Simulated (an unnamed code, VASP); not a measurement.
## Ba2GaIr4O12: VASP beside the unnamed code

Aim: how closely do two programs agree when they are given the same cell, functional and k mesh? The structure shown is the end of the VASP relaxation below.

Method: plane waves, with VASP 6.6.1 beside it; single point at LDA, in the unnamed code.

### Step 1. Set-up

The cell holds 19 atoms: 4 Ir, 1 Ga, 2 Ba and 12 O. Its edges and angles: a = 6.916 Å, b = 6.916 Å, c = 6.916 Å, α = 109.5°, β = 109.5°, γ = 109.5°. It derives from BaIrO3. Nearest the centre at fractional (0.250, 0.250, 0.500): Ga5 at 0.06 Å, O12 at 1.88 Å, O16 at 1.88 Å, O18 at 1.88 Å, O15 at 1.88 Å, Ir3 at 2.96 Å, Ir1 at 2.96 Å, Ir4 at 2.96 Å.

### Step 2. VASP: relaxation, LDA

This run makes the geometry at which the two programs are then compared.

Lines of VASP's logs that name or quote its potential files are left out.

Contents of INCAR:

```
SYSTEM = Ba2GaIr4O12
PREC = Normal
ENCUT = 400
EDIFF = 1E-05
NELM = 120
ISMEAR = 1
SIGMA = 0.15
LREAL = Auto
ALGO = Fast
GGA = CA
NBANDS = 84
LORBIT = 11
LWAVE = .FALSE.
LCHARG = .FALSE.
KPAR = 3
IBRION = 2
NSW = 60
ISIF = 2
EDIFFG = -0.05
POTIM = 0.25
MAXMIX = 40
ISYM = 0
```

Contents of POSCAR:

```
Ba2GaIr4O12
1.0
   -3.9927422025      3.9927422025      3.9927422025
    3.9927422025     -3.9927422025      3.9927422025
    3.9927422025      3.9927422025     -3.9927422025
Ir Ga Ba O
4 1 2 12
Direct
    0.9923568668      0.9930346317      0.9795516753
    0.5134518847      0.5142270664      0.0220273885
    0.5136355439      0.9927738851      0.5010028766
    0.9915581394      0.5137950956      0.5015059723
    0.3132119584      0.3148587631      0.5013657795
    0.0153629782      0.5147124275      0.0012052489
    0.5142560722      0.0145504297      0.0004375588
    0.2921499147      0.2868396656      0.0707708858
    0.7146712414      0.7195889561      0.9268414163
    0.7157784709      0.2867845712      0.4946843993
    0.2939325886      0.7192751370      0.5050560771
    0.2436237741      0.0144757321      0.2707444637
    0.7840321989      0.5141680711      0.2297646613
    0.7868367361      0.0558926871      0.7693951873
    0.2430382979      0.4749753781      0.7320380830
    0.0136337370      0.2473604496      0.2686087699
    0.5065285377      0.7809054055      0.2277745232
    0.4782717032      0.2467937115      0.7337537791
    0.0543304486      0.7821266881      0.7741974169
```

Contents of KPOINTS:

```
Automatic mesh
0
Gamma
3 3 3
0 0 0
```

The projector-augmented-wave data sets are Ir, Ga, Ba_sv and O (LDA family, release 64).

Command:

```sh
$ mpirun -np 3 vasp_std
```

Numbers of over 12 decimals in the logs are rounded to 6 here.

The log of the run:

```text
[banner, memory and clock lines left out]
running    3 mpi-ranks, on    1 nodes
 distrk:  each k-point on    1 cores,    3 groups
 distr:  one band on    1 cores,    1 groups

 POSCAR found type information on POSCAR IrGaBaO
 POSCAR found :  4 types and      19 ions
 LDA part: xc-table for (Slater(with rela. corr.)+CA(PZ))
 , standard interpolation
 POSCAR, INCAR and KPOINTS ok, starting setup
 FFT: planning ... GRIDC
 FFT: planning ... GRID_SOFT
 FFT: planning ... GRID
 WAVECAR not read
 entering main loop
       N       E                     dE             d eps       ncg     rms          rms(c)
DAV:   1     0.107344461975E+04    0.10734E+04   -0.55124E+04  2360   0.122E+03
DAV:   2    -0.270688803470E+02   -0.11005E+04   -0.10326E+04  2484   0.357E+02
DAV:   3    -0.162383805540E+03   -0.13531E+03   -0.13066E+03  3008   0.133E+02
DAV:   4    -0.168924605915E+03   -0.65408E+01   -0.64663E+01  3376   0.290E+01
DAV:   5    -0.169186484420E+03   -0.26188E+00   -0.26152E+00  3568   0.494E+00    0.674E+01
RMM:   6    -0.142603435334E+03    0.26583E+02   -0.11437E+02  2413   0.376E+01    0.545E+01
RMM:   7    -0.140677255797E+03    0.19262E+01   -0.16077E+01  2399   0.194E+01    0.156E+01
RMM:   8    -0.141037357007E+03   -0.36010E+00   -0.87921E+00  2796   0.727E+00    0.130E+01
RMM:   9    -0.140700561921E+03    0.33680E+00   -0.16144E+00  2497   0.426E+00    0.118E+01
RMM:  10    -0.140378502540E+03    0.32206E+00   -0.80283E-01  2573   0.335E+00    0.479E+00
RMM:  11    -0.140300942042E+03    0.77560E-01   -0.30077E-01  2651   0.185E+00    0.276E+00
RMM:  12    -0.140286035244E+03    0.14907E-01   -0.75231E-02  2830   0.949E-01    0.188E+00
RMM:  13    -0.140269862936E+03    0.16172E-01   -0.29797E-02  2912   0.507E-01    0.650E-01
RMM:  14    -0.140269041186E+03    0.82175E-03   -0.16208E-02  2978   0.335E-01    0.574E-01
RMM:  15    -0.140269890200E+03   -0.84901E-03   -0.92484E-03  3011   0.266E-01    0.544E-01
RMM:  16    -0.140268864266E+03    0.10259E-02   -0.28123E-03  2893   0.151E-01    0.218E-01
RMM:  17    -0.140268667765E+03    0.19650E-03   -0.20860E-03  2867   0.118E-01    0.108E-01
RMM:  18    -0.140268726279E+03   -0.58514E-04   -0.93135E-04  3031   0.707E-02    0.492E-02
RMM:  19    -0.140268758865E+03   -0.32586E-04   -0.47720E-04  2656   0.364E-02    0.235E-02
RMM:  20    -0.140268781463E+03   -0.22598E-04   -0.25733E-04  2145   0.256E-02    0.116E-02
RMM:  21    -0.140268798643E+03   -0.17179E-04   -0.18230E-04  1953   0.184E-02    0.462E-03
RMM:  22    -0.140268807723E+03   -0.90808E-05   -0.98643E-05  1899   0.145E-02
   1 F= -.14026881E+03 E0= -.14026872E+03  d E =-.140269E+03
[... from here on, the cycles between the ionic steps are left out ...]
   2 F= -.14027141E+03 E0= -.14027136E+03  d E =-.260035E-02
   3 F= -.14027369E+03 E0= -.14027370E+03  d E =-.487852E-02
  49 F= -.14054816E+03 E0= -.14054624E+03  d E =-.110371E-01
  50 F= -.14055333E+03 E0= -.14055146E+03  d E =-.517200E-02
  51 F= -.14055652E+03 E0= -.14055470E+03  d E =-.835712E-02
  52 F= -.14056156E+03 E0= -.14055964E+03  d E =-.504367E-02
  53 F= -.14056260E+03 E0= -.14056062E+03  d E =-.608166E-02
  54 F= -.14056546E+03 E0= -.14056344E+03  d E =-.286222E-02
  55 F= -.14056561E+03 E0= -.14056359E+03  d E =-.301356E-02
  56 F= -.14056705E+03 E0= -.14056513E+03  d E =-.143583E-02
  57 F= -.14056718E+03 E0= -.14056529E+03  d E =-.156744E-02
 curvature:  -2.93 expect dE=-0.205E-02 dE for cont linesearch -0.145E-07
 trial: gam= 0.49399 g(F)=  0.698E-03 g(S)=  0.000E+00 ort = 0.438E-05 (trialstep = 0.172E+01)
 search vector abs. value=  0.165E-02
 bond charge predicted
       N       E                     dE             d eps       ncg     rms          rms(c)
DAV:   1    -0.140566852409E+03    0.32081E-03   -0.57635E-01  2368   0.291E+00    0.144E-01
RMM:   2    -0.140567793336E+03   -0.94093E-03   -0.10438E-02  2352   0.437E-01    0.138E-01
RMM:   3    -0.140567964145E+03   -0.17081E-03   -0.16482E-03  2653   0.177E-01    0.120E-01
RMM:   4    -0.140567980665E+03   -0.16520E-04   -0.28734E-04  2759   0.667E-02    0.104E-01
RMM:   5    -0.140567987492E+03   -0.68266E-05   -0.68890E-05  2186   0.305E-02
  58 F= -.14056799E+03 E0= -.14056605E+03  d E =-.808576E-03
 trial-energy change:   -0.000809  1 .order   -0.000729   -0.001206   -0.000252
 step:   2.0119(harm=  2.1795)  dis= 0.00457  next Energy=  -140.568009 (dE=-0.830E-03)
 reached required accuracy - stopping structural energy minimisation
```

From OUTCAR (step 2):

```text
ion  position               nearest neighbor table
   1  0.992  0.993  0.980-  19 1.94  14 1.94   9 2.01   8 2.07  12 2.10  16 2.10   5 2.99   7 3.41
                             6 3.41   6 3.51   7 3.51
   2  0.513  0.514  0.022-  13 1.94  17 1.94   8 2.01   9 2.07  18 2.09  15 2.10   5 2.98   6 3.40
                             7 3.41   7 3.51   6 3.52
   3  0.514  0.993  0.501-  17 1.94  14 1.94  11 2.01  10 2.07  18 2.10  12 2.10   5 2.99   7 3.41
                             6 3.41   6 3.52   7 3.52
   4  0.992  0.514  0.502-  19 1.94  13 1.95  10 2.00  11 2.09  16 2.09  15 2.09   5 2.98   6 3.40
                             7 3.41   7 3.51   6 3.52
   5  0.313  0.315  0.501-  15 1.92  12 1.92  16 1.93  18 1.94   2 2.98   4 2.98   1 2.99   3 2.99

 Found     14 irreducible k-points:

   k-points           NKPTS =     14   k-points in BZ     NKDIM =     14   number of bands    NBANDS=     84

   dimension x,y,z NGX =    36 NGY =   36 NGZ =   36
   dimension x,y,z NGXF=    72 NGYF=   72 NGZF=   72

   ENCUT  =  400.0 eV  29.40 Ry    5.42 a.u.  11.28 11.28 11.28*2*pi/ulx,y,z

   NELECT =     131.0000    total number of electrons

 k-points in reciprocal lattice and weights: Automatic mesh
   0.00000000  0.00000000  0.00000000       0.037
   0.33333333  0.00000000  0.00000000       0.074
   0.00000000  0.33333333  0.00000000       0.074
   0.00000000  0.00000000  0.33333333       0.074
   0.33333333  0.00000000 -0.33333333       0.074
   0.33333333 -0.33333333  0.00000000       0.074
   0.00000000  0.33333333 -0.33333333       0.074
   0.33333333  0.33333333  0.00000000       0.074
   0.00000000  0.33333333  0.33333333       0.074
[...]
0.33333333 -0.33333333  0.33333333       0.074
   0.33333333  0.33333333 -0.33333333       0.074

 average (electrostatic) potential at core
       1 -56.2120       2 -56.2204       3 -56.2143       4 -56.2126       5 -16.4191
       6 -33.1868       7 -33.1974       8 -72.9674       9 -72.9787      10 -72.9683
      11 -72.9747      12 -72.9962      13 -73.2842      14 -73.2799      15 -72.9892
      16 -72.9980      17 -73.2786      18 -72.9997      19 -73.2823

 E-fermi :   3.6658

 k-point     1 :       0.0000    0.0000    0.0000
  band No.  band energies     occupation
    ...
     62       3.2491      2.00061
     63       3.4044      2.03346
     64       3.4179      2.04130
     65       3.4216      2.04354
     66       3.5166      2.04921
     67       3.9694     -0.01480
     68       4.1133     -0.00020
     69       4.2911     -0.00000
     70       4.3533     -0.00000
     71       4.5129     -0.00000
    ...

 k-point     2 :       0.3333    0.0000    0.0000
  band No.  band energies     occupation
    ...
     63       3.3520      2.01173
     64       3.3610      2.01438
     65       3.5607      1.92014
     66       3.5893      1.75147
     67       3.6767      0.87794
     68       4.0206     -0.00415
     69       4.4238     -0.00000
     70       4.7576     -0.00000
     71       5.4976     -0.00000
     72       5.7933     -0.00000
    ...

 k-point     3 :       0.0000    0.3333    0.0000
  band No.  band energies     occupation
    ...
     63       3.3530      2.01202
     64       3.3594      2.01389
     65       3.5580      1.93274
     66       3.5878      1.76212
     67       3.6781      0.86255
     68       4.0189     -0.00434
     69       4.4276     -0.00000
     70       4.7613     -0.00000
     71       5.4974     -0.00000
     72       5.7925     -0.00000
    ...

  Total       -7.6984534     -7.6222247    -27.6712454     -0.0214677     -0.0025488     -0.0102500
  in kB      -48.4440302    -47.9643463   -174.1267465     -0.1350898     -0.0160391     -0.0645004
  external PRESSURE =     -90.1783743 kB  Pullay stress =       0.0000000 kB

  energy-cutoff  :      400.00
  volume of cell :      254.61
      direct lattice vectors                 reciprocal lattice vectors
    -3.992742203  3.992742203  3.992742203     0.000000000  0.125227218  0.125227218
     3.992742203 -3.992742203  3.992742203     0.125227218  0.000000000  0.125227218
     3.992742203  3.992742203 -3.992742203     0.125227218  0.125227218  0.000000000

 POSITION                                       TOTAL-FORCE (eV/Angst)
 -----------------------------------------------------------------------------------
      3.90222      3.89750     -3.89086        -0.031345      0.011695      0.025197
      0.09801      0.09509      4.09669         0.009640     -0.000596      0.016016
     -0.09054      4.08789      0.10351        -0.011476      0.028678      0.012251
      4.09121     -0.09406      0.10587         0.000424     -0.017117      0.004261
      1.99963      1.99640      0.05936         0.032925      0.007185      0.007443
      1.99871     -1.99412      2.10536        -0.001357     -0.016095     -0.000354
     -1.98847      1.99752      2.10506        -0.017926     -0.002483     -0.020742
      0.01892      0.02150      2.09807        -0.006187      0.003221     -0.031100
      3.98034      3.96942      2.09646         0.003453      0.004125     -0.000559
      0.02597      3.96870      2.09674        -0.015370     -0.005804      0.004340
      3.97049      0.03524      2.09685         0.017854     -0.022444     -0.020278
      0.12026      1.99747      0.04994         0.009215     -0.003506      0.041411
     -0.28608      1.99624      4.10955        -0.003261      0.024826     -0.004075
      0.29487      5.98946      0.11348         0.010452     -0.007029      0.006077
      3.87998      1.99737      0.06124        -0.029966     -0.003403      0.012787
      1.99930      0.11908      0.08157         0.007090     -0.007994     -0.017390
      1.99974     -0.28717      4.10627         0.011745     -0.016024     -0.004879
      1.99997      3.87446      0.07715        -0.004583      0.000095     -0.004812
      5.99249      0.28728      0.11637         0.018673      0.022669     -0.025597
 -----------------------------------------------------------------------------------
    total drift:                                0.009353     -0.001653      0.015384

  FREE ENERGIE OF THE ION-ELECTRON SYSTEM (eV)
  ---------------------------------------------------
  free  energy   TOTEN  =      -140.5679874918 eV

  energy  without entropy=     -140.5621692914  energy(sigma->0) =     -140.56604809

 reached required accuracy - stopping structural energy minimisation

 total charge
# of ion       s       p       d       tot
------------------------------------------
    1        0.586   0.776   6.818   8.180
    2        0.586   0.778   6.820   8.184
    3        0.586   0.777   6.819   8.182
    4        0.586   0.776   6.819   8.180
    5        1.009   1.289   0.486   2.784
    6        2.003   5.635   0.360   7.998
    7        2.003   5.634   0.360   7.998
    8        1.568   3.398   0.000   4.966
    9        1.568   3.399   0.000   4.967
   10        1.568   3.398   0.000   4.966
   11        1.568   3.399   0.000   4.967
   12        1.572   3.449   0.000   5.021
   13        1.577   3.444   0.000   5.020
   14        1.577   3.444   0.000   5.021
   15        1.572   3.449   0.000   5.021
   16        1.572   3.449   0.000   5.021
   17        1.576   3.444   0.000   5.021
   18        1.572   3.449   0.000   5.021
   19        1.576   3.444   0.000   5.021
--------------------------------------------------
tot         26.224  56.830  28.483 111.537

[... 3 further parts left out ...]
```

This run has no spin polarisation, so a moment on Ir, if there is one, isn't seen. Its electron count is odd, so without a moment it is a metal by construction. Harder data sets than Ba_sv exist (the GW ones), and pressures, volumes and forces can shift noticeably with them. The data set Ga keeps the semicore shell frozen, which is cheaper and a little less accurate.

(Continued in part 2 of 2.)

[Lines on the potential files, build, host, timing and source positions are cut from VASP's logs without a mark.]

[Logs are printed without paths, hosts, clocks, repeated set-up lines and the standing remarks that a program may print on its own settings, such as how far it seeks lower states.]

[Hosts, paths, dates, database ids (printed as entryN), source tags and the programs' standing remarks are cut or masked in the printed files.]
